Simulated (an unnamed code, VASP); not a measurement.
# Al3SiP2HO12: VASP beside the unnamed code

Aim: how closely do two programs agree when they are given the same cell, functional and k mesh? The cell is taken from a series of runs on this material, whose earlier steps may have relaxed or scaled it; both programs get it as it stands.

Calculated with the unnamed code; plane waves, with VASP 6.6.1 beside it; single point at PBE with D3(BJ).

**1. Starting point**

The cell holds 38 atoms: 4 P, 2 Si, 6 Al, 2 H and 24 O. Its edges and angles: a = 9.037 Å, b = 9.037 Å, c = 9.037 Å, α = 90.0°, β = 90.0°, γ = 90.0°. It derives from AlPO4 (Sodalite). As first built, before any earlier steps moved the atoms: kind framework substitution; parent AlPO4; parent_space_group Pm-3n; supercell [[1, 0, 0], [0, 1, 0], [0, 0, 1]]; change 2 P of an open framework replaced by Si, balanced by 2 H; atoms 38.

**2. The unnamed code: relaxation, PBE with D3(BJ)**

The unnamed code runs on its PAW soft_1 files.

This run makes the geometry at which the two programs are then compared.

input.yaml

```yaml
crystal:
  lattice:
    - [9.0374, 0.0, 0.0]
    - [0.0, 9.0374, 0.0]
    - [0.0, 0.0, 9.0374]
  atoms:
    - { symbol: P, position: [0.499807, 0.998631, 0.754579] }
    - { symbol: P, position: [0.499243, 0.996883, 0.249149] }
    - { symbol: P, position: [0.748935, 0.492034, 0.000276] }
    - { symbol: P, position: [0.999168, 0.254252, 0.497347] }
    - { symbol: Si, position: [0.00703, 0.74763, 0.51017] }
    - { symbol: Si, position: [0.252215, 0.500633, 0.997637] }
    - { symbol: Al, position: [0.998745, 0.501271, 0.74741] }
    - { symbol: Al, position: [0.998599, 0.502343, 0.25171] }
    - { symbol: Al, position: [0.498038, 0.747861, 0.996507] }
    - { symbol: Al, position: [0.753769, 0.003186, 0.500432] }
    - { symbol: Al, position: [0.499639, 0.25667, 0.001182] }
    - { symbol: Al, position: [0.251265, 0.000253, 0.497984] }
    - { symbol: H, position: [0.274599, 0.71924, 0.007339] }
    - { symbol: H, position: [0.219988, 0.777854, 0.477776] }
    - { symbol: O, position: [0.343482, 0.367988, 0.997106] }
    - { symbol: O, position: [0.50084, 0.13649, 0.84066] }
    - { symbol: O, position: [0.660915, 0.361886, 0.003595] }
    - { symbol: O, position: [0.49861, 0.13225, 0.155911] }
    - { symbol: O, position: [0.340869, 0.637477, 0.002002] }
    - { symbol: O, position: [0.497772, 0.864808, 0.158504] }
    - { symbol: O, position: [0.652416, 0.63345, 0.998445] }
    - { symbol: O, position: [0.505819, 0.864256, 0.835759] }
    - { symbol: O, position: [0.136892, 0.840102, 0.492749] }
    - { symbol: O, position: [0.359582, 0.995035, 0.656929] }
    - { symbol: O, position: [0.127896, 0.154936, 0.502075] }
    - { symbol: O, position: [0.366826, 0.002988, 0.345743] }
    - { symbol: O, position: [0.859569, 0.839484, 0.500079] }
    - { symbol: O, position: [0.64172, 0.999733, 0.339873] }
    - { symbol: O, position: [0.866891, 0.152607, 0.50057] }
    - { symbol: O, position: [0.639607, 0.003854, 0.653968] }
    - { symbol: O, position: [0.838275, 0.496616, 0.140072] }
    - { symbol: O, position: [0.001423, 0.656378, 0.367826] }
    - { symbol: O, position: [0.155979, 0.500104, 0.139648] }
    - { symbol: O, position: [0.004491, 0.344452, 0.354719] }
    - { symbol: O, position: [0.846988, 0.491075, 0.867577] }
    - { symbol: O, position: [0.998872, 0.344879, 0.639503] }
    - { symbol: O, position: [0.157262, 0.494704, 0.861333] }
    - { symbol: O, position: [0.996388, 0.657631, 0.634724] }
  symmetry: { detect: false }
kpoints:
  mp_grid: { grid: [1, 1, 1] }
scf:
  occupations: { method: fermi_dirac, width: 0.05 }
hamiltonian:
  xc: pbe
  dispersion: d3bj
  pseudopotentials: { kind: paw, paw: { folder: soft_1 } }
output:
  forces: true
  stress: true
relax:
  f_tol: 0.03
  max_steps: 150
  escape_saddle: false
  cell: { stress_tol: 0.3, fix: [] }
```

Started as:

```
$ dft run input.yaml --threads 4 --pin off --max-ram 14336MiB --backend cpu --events-out ev --progress --plain --runs-dir out
```

Numbers of over 12 decimals in the logs are rounded to 6 here.

The log of the run:

```text
Engine: dft, aarch64-unknown-linux-gnu
Pseudopotentials: kind: paw
Pseudopotential: P, paw, valence charge 5, recommended cutoff 420 eV (normal), soft_1/P.paw
Pseudopotential: Si, paw, valence charge 4, recommended cutoff 420 eV (normal), soft_1/Si.paw
Pseudopotential: Al, paw, valence charge 3, recommended cutoff 420 eV (normal), soft_1/Al.paw
Pseudopotential: H, paw, valence charge 1, recommended cutoff 420 eV (normal), soft_1/H.paw
Pseudopotential: O, paw, valence charge 6, recommended cutoff 420 eV (normal), soft_1/O.paw
Functional definition: PBE
  parameter kappa = 0.804
  parameter beta = 0.066725
  exchange = pbe_x(kappa = kappa, mu = beta*pi^2/3)
  correlation = pbe_c(beta = beta)
Crystal: 38 atoms, lattice volume = 738.126 Å³
Basis set: ecut = 420 eV, 14411 PW (Γ), exchange–correlation on 128×128×128 points (8 copies of the dense FFT grid, shifted against one another)
Bands: 134, of which v1, the nominal top of the filled ones, is band 96 counted from 1 (95 counted from 0)
Symmetry: 1 space group operations
k-points: 1
Non-local potential: P, projectors of the file, l = 0: 2, l = 1: 2, l = 2: 1
Non-local potential: Si, projectors of the file, l = 0: 2, l = 1: 2, l = 2: 1
Non-local potential: Al, projectors of the file, l = 0: 2, l = 1: 2, l = 2: 1
Non-local potential: H, projectors of the file, l = 0: 2, l = 1: 1
Non-local potential: O, projectors of the file, l = 0: 2, l = 1: 2, l = 2: 1
PAW form: soft (Blöchl's): semilocal exchange-correlation on the pseudo side does not see the compensation charge
PAW one-centre angular grid: P, 110 points (default); XC on 64 Gauss nodes
PAW one-centre angular grid: Si, 110 points (default); XC on 64 Gauss nodes
PAW one-centre angular grid: Al, 110 points (default); XC on 64 Gauss nodes
PAW one-centre angular grid: H, 110 points (default); XC on 64 Gauss nodes
PAW one-centre angular grid: O, 110 points (default); XC on 64 Gauss nodes
Initial density: superposition of atomic densities (chi_scale 0.1, normalization cell, long waves kept (reshape's long-wave potential 0.15 eV rms))
Initial wavefunctions: pseudopotential atomic-orbital guess
Functional: x = pbe(κ = 0.804, μ = 0.219515), c = pbe(β = 0.066725)
SCF iter   1: F=—  HF=-21229.609896 eV  |F-HF|=—  |Δ(HF+E_count)|=         —  Δρ=1.17e-1  dr2=9.49e1  ethr=3.10e-3  ⟨swp⟩=6.0  Hψ=610  notcnv=0  defer=27
preconditioner: auto → Resta (q_TF=auto, 2.180 Å⁻¹)  ε∞=2.1  [insulator: Δε(μ)=7.062 eV  Ē_g=18.399 eV  σ=0.050 eV  W_gap=1.00  n_scr=122 (ndim 8)  ℏωp=18.9 eV  f_vac=0.327  D(μ)=0.00/eV (n_scr^D=0)  ε∞_Penn≈2.1]
SCF iter   2: F=—  HF=-21201.921152 eV  |F-HF|=—  |Δ(HF+E_count)|=    2.77e1  Δρ=4.05e-2  dr2=5.36e0  ethr=3.10e-3  ⟨swp⟩=5.0  Hψ=338  notcnv=0  defer=33
SCF iter   3: F=—  HF=-21200.903467 eV  |F-HF|=—  |Δ(HF+E_count)|=    1.02e0  Δρ=1.75e-2  dr2=1.59e0  ethr=2.79e-3  ⟨swp⟩=5.0  Hψ=247  notcnv=0  defer=32
SCF iter   4: F=—  HF=-21200.744737 eV  |F-HF|=—  |Δ(HF+E_count)|=   1.59e-1  Δρ=9.73e-3  dr2=4.81e-1  ethr=8.27e-4  ⟨swp⟩=3.0  Hψ=186  notcnv=0  defer=32
SCF iter   5: F=—  HF=-21200.636396 eV  |F-HF|=—  |Δ(HF+E_count)|=   1.08e-1  Δρ=1.68e-3  dr2=2.29e-2  ethr=2.50e-4  ⟨swp⟩=3.0  Hψ=263  notcnv=0  defer=32
SCF iter   6: F=—  HF=-21200.633895 eV  |F-HF|=—  |Δ(HF+E_count)|=   2.50e-3  Δρ=5.71e-4  dr2=2.81e-3  ethr=1.19e-5  ⟨swp⟩=2.0  Hψ=180  notcnv=0  defer=32
SCF iter   7: F=—  HF=-21200.633292 eV  |F-HF|=—  |Δ(HF+E_count)|=   6.03e-4  Δρ=2.17e-4  dr2=4.04e-4  ethr=1.46e-6  ⟨swp⟩=2.0  Hψ=204  notcnv=0  defer=32
SCF iter   8: F=—  HF=-21200.633205 eV  |F-HF|=—  |Δ(HF+E_count)|=   8.69e-5  Δρ=5.08e-5  dr2=2.91e-5  ethr=2.10e-7  ⟨swp⟩=3.0  Hψ=203  notcnv=0  defer=32
SCF iter   9: F=—  HF=-21200.633637 eV  |F-HF|=—  |Δ(HF+E_count)|=   4.31e-4  Δρ=5.12e-5  dr2=1.50e-5  ethr=1.51e-8  ⟨swp⟩=2.0  Hψ=218  notcnv=0  defer=32
SCF iter  10: F=—  HF=-21200.633639 eV  |F-HF|=—  |Δ(HF+E_count)|=   2.49e-6  Δρ=8.19e-6  dr2=5.32e-7  ethr=7.80e-9  ⟨swp⟩=2.0  Hψ=182  notcnv=0  defer=32
SCF iter  11: F=-21200.633643 eV  HF=-21200.633642 eV  |F-HF|=8.33e-7  |Δ(HF+E_count)|=   3.11e-6  Δρ=2.76e-6  dr2=5.52e-8  ethr=5.21e-11  ⟨swp⟩=6.0  Hψ=515  notcnv=0
SCF 1 converged in 11 iterations: F = -21200.633643 eV  dr2 = 5.52e-8
  greatest PAW one-centre occupation: 0.880 electrons in one spin orbital (limit 2), on the O atom at site 22 (counted from 0), in its partial waves of l = 0
relax step   1: F+E_penalty+E_count = -21200.63364300 eV  Δ(F+E_penalty+E_count) = +0.000e0 eV  max|allowed force component| = 1.236e1 eV/Å  Δτ_max = 0.0000 Å  P = +10.958 GPa  Ω = 738.126 Å³  (11 SCF iters, dr2 threshold 1.00e-7 eV, accepted)
Crystal: 38 atoms, lattice volume = 756.614 Å³
Basis set: ecut = 420 eV, 14781 PW (Γ), exchange–correlation on 128×128×128 points (8 copies of the dense FFT grid, shifted against one another)
Initial density: handed on by an earlier stage of this run
[...]
iter 1 solved again at ethr=4.62e-7 eV; its pass at ethr=3.10e-3 eV (dr2=8.88e-4 eV) is discarded
SCF iter   1: F=—  HF=-21210.782668 eV  |F-HF|=—  |Δ(HF+E_count)|=         —  Δρ=4.37e-4  dr2=1.46e-4  ethr=4.62e-7  ⟨swp⟩=5.0  Hψ=1122  notcnv=0
[...]
SCF converged after 5 iterations
Free energy (F): -21210.782740 eV
Harris-Foulkes:  -21210.782740 eV  (|F-HF|=2.76e-9)
Internal energy: -21210.782740 eV  (E = F + TS)
E sigma→0 (E₀):  -21210.782740 eV
Fermi energy:    2.694930 eV
--- Per-component energies (eV) ---
  E_band       = -1330.697391
  E_kinetic    = 4681.728635
  E_local      = -16688.970687  (includes V_loc(G=0)·N_el)
  E_nonlocal   = 1480.190902
  E_hartree    = 6535.068405
  E_xc         = -2384.107522
  E_vxc        = -2751.985584  (∫ρ·V_xc dr)
  E_paw        = -9998.480468  (= ΣΔE_a)
  E_vpaw       = -1121.817660  (= ΣTr[D̂ρ^β])
  E_aug_tail   = 0.017353  (compensation charges beyond the density's cutoff)
  E_ewald      = -4832.319704
  E_disp       = -3.909653  (pairwise vdW)
  E_smearing   = -0.000000  (= −TS)
  E_closure    = -0.000000  (closes the sum)
  Σ components = -21210.782740   (vs F -21210.782740, Δ=0.00e0)
--- Forces (eV/Å), atoms counted from 1 ---
  atom   1  P     -0.00385218     0.00655871    -0.00008235
  atom   2  P      0.00387666     0.01328964     0.00169650
  atom   3  P      0.00382785     0.00224939    -0.00159146
  atom   4  P      0.01726208    -0.01310171     0.00469467
  atom   5  Si     0.00329772    -0.00656381     0.00508883
  atom   6  Si    -0.00957309    -0.01338399     0.00261605
  atom   7  Al     0.00269411     0.00096189    -0.00615122
  atom   8  Al     0.00691141    -0.00289580     0.00068408
  atom   9  Al     0.00852075    -0.00136435    -0.01048607
  atom  10  Al     0.00207107    -0.00393973    -0.00171969
  atom  11  Al    -0.00386054     0.00490095    -0.00689354
  atom  12  Al    -0.00227990    -0.00688347     0.00470509
  atom  13  H     -0.00453135    -0.01605947     0.00896781
  atom  14  H      0.01558052    -0.00424625    -0.02353474
  atom  15  O      0.00413449     0.00178476     0.00497976
  atom  16  O      0.00382534    -0.01138731    -0.00215996
  atom  17  O     -0.00676971    -0.00072971     0.00154182
  atom  18  O      0.00715081    -0.00775381     0.01074550
  atom  19  O      0.00447558     0.01626078    -0.00213852
  atom  20  O     -0.00261587     0.00035723    -0.00414471
  atom  21  O      0.00423568     0.00410130    -0.00304351
  atom  22  O     -0.00331400     0.00453766     0.00016979
  atom  23  O     -0.01742153     0.00559209     0.02723740
  atom  24  O      0.00776059    -0.00021558     0.00374676
[...]
atom  31  O     -0.00272409     0.00150185     0.00702192
  atom  32  O     -0.00521644     0.00160568    -0.00102907
  atom  33  O      0.00782419     0.00240742    -0.00410824
  atom  34  O     -0.00076495     0.00120023    -0.00615929
  atom  35  O     -0.00452308    -0.00093583     0.00404281
  atom  36  O     -0.00814662     0.01527103     0.00695730
  atom  37  O     -0.00100688     0.00236604    -0.00610569
  atom  38  O     -0.00000561     0.00033100     0.00618448
  max |Σ_I F_I| component: 2.15e-5 eV/Å
--- Stress (GPa, compression-positive) ---
       -0.157242      -0.005780       0.042579
       -0.005768      -0.230603      -0.013216
        0.042581      -0.013215      -0.193243
  P = ⅓ Tr σ = -0.1937 GPa (-1.937 kbar)
--- Relaxed structure (57 steps of the walk, 52 accepted, 1 SCFs on fresh bases) ---
  F+E_penalty+E_count = -21210.78274027 eV   max|allowed force component| = 2.724e-2 eV/Å   (the final SCF, on the basis selected at the relaxed cell)
  cell:  # Å, volume = 617.5974 Å³
    - [8.781766, 0.095444, 0.488482]
    - [0.095444, 8.445478, -0.279688]
    - [0.488482, -0.279688, 8.365021]
  atoms:
    - { symbol: P, position: [0.513354, 0.937183, 0.746040] }
    - { symbol: P, position: [0.481811, 1.063806, 0.259675] }
    - { symbol: P, position: [0.756236, 0.517695, 0.052203] }
    - { symbol: P, position: [0.957251, 0.245794, 0.549127] }
    - { symbol: Si, position: [0.031473, 0.753218, 0.439292] }
    - { symbol: Si, position: [0.248569, 0.462441, 0.939663] }
    - { symbol: Al, position: [0.987493, 0.567604, 0.751054] }
    - { symbol: Al, position: [1.020298, 0.427630, 0.238706] }
    - { symbol: Al, position: [0.467977, 0.740874, 1.050211] }
    - { symbol: Al, position: [0.748511, -0.025510, 0.448199] }
    - { symbol: Al, position: [0.542893, 0.254585, -0.049476] }
    - { symbol: Al, position: [0.249198, 0.040585, 0.561969] }
    - { symbol: H, position: [0.224565, 0.631099, 0.169219] }
    - { symbol: H, position: [0.261926, 0.865510, 0.334780] }
    - { symbol: O, position: [0.409249, 0.373822, 0.879142] }
    - { symbol: O, position: [0.586361, 0.078846, 0.829319] }
    - { symbol: O, position: [0.709652, 0.359762, -0.029067] }
    - { symbol: O, position: [0.470526, 0.190828, 0.140924] }
    - { symbol: O, position: [0.295992, 0.628185, 0.063540] }
    - { symbol: O, position: [0.413698, 0.903097, 0.194046] }
    - { symbol: O, position: [0.613330, 0.625619, 1.111455] }
    - { symbol: O, position: [0.508412, 0.795795, 0.853897] }
    - { symbol: O, position: [0.192332, 0.870688, 0.437714] }
    - { symbol: O, position: [0.345827, 0.980159, 0.718941] }
    - { symbol: O, position: [0.085609, 0.155597, 0.623577] }
    - { symbol: O, position: [0.381808, 0.118399, 0.417316] }
    - { symbol: O, position: [0.900512, 0.851711, 0.367630] }
    - { symbol: O, position: [0.648540, 1.031877, 0.287809] }
    - { symbol: O, position: [0.814435, 0.144188, 0.549317] }
    - { symbol: O, position: [0.609571, -0.111882, 0.584792] }
    - { symbol: O, position: [0.832857, 0.481458, 0.202456] }
    - { symbol: O, position: [0.100740, 0.604055, 0.317352] }
    - { symbol: O, position: [0.135148, 0.369615, 0.063175] }
    - { symbol: O, position: [0.018304, 0.277542, 0.374172] }
    - { symbol: O, position: [0.862465, 0.606390, 0.931657] }
    - { symbol: O, position: [0.913532, 0.399993, 0.650374] }
    - { symbol: O, position: [0.171851, 0.531843, 0.794544] }
    - { symbol: O, position: [0.988116, 0.721822, 0.624122] }
```

Wall time 2.8 min (4 threads of Arm Neoverse V1, shared host); peak memory 0.7 GiB.

[end of part 1 of 2]

[Lines on the potential files, build, host, timing and source positions are cut from VASP's logs without a mark.]

[Logs are printed without paths, hosts, clocks, repeated set-up lines and the standing remarks that a program may print on its own settings, such as how far it seeks lower states.]

[Hosts, paths, dates, database ids (printed as entryN), source tags and the programs' standing remarks are cut or masked in the printed files.]
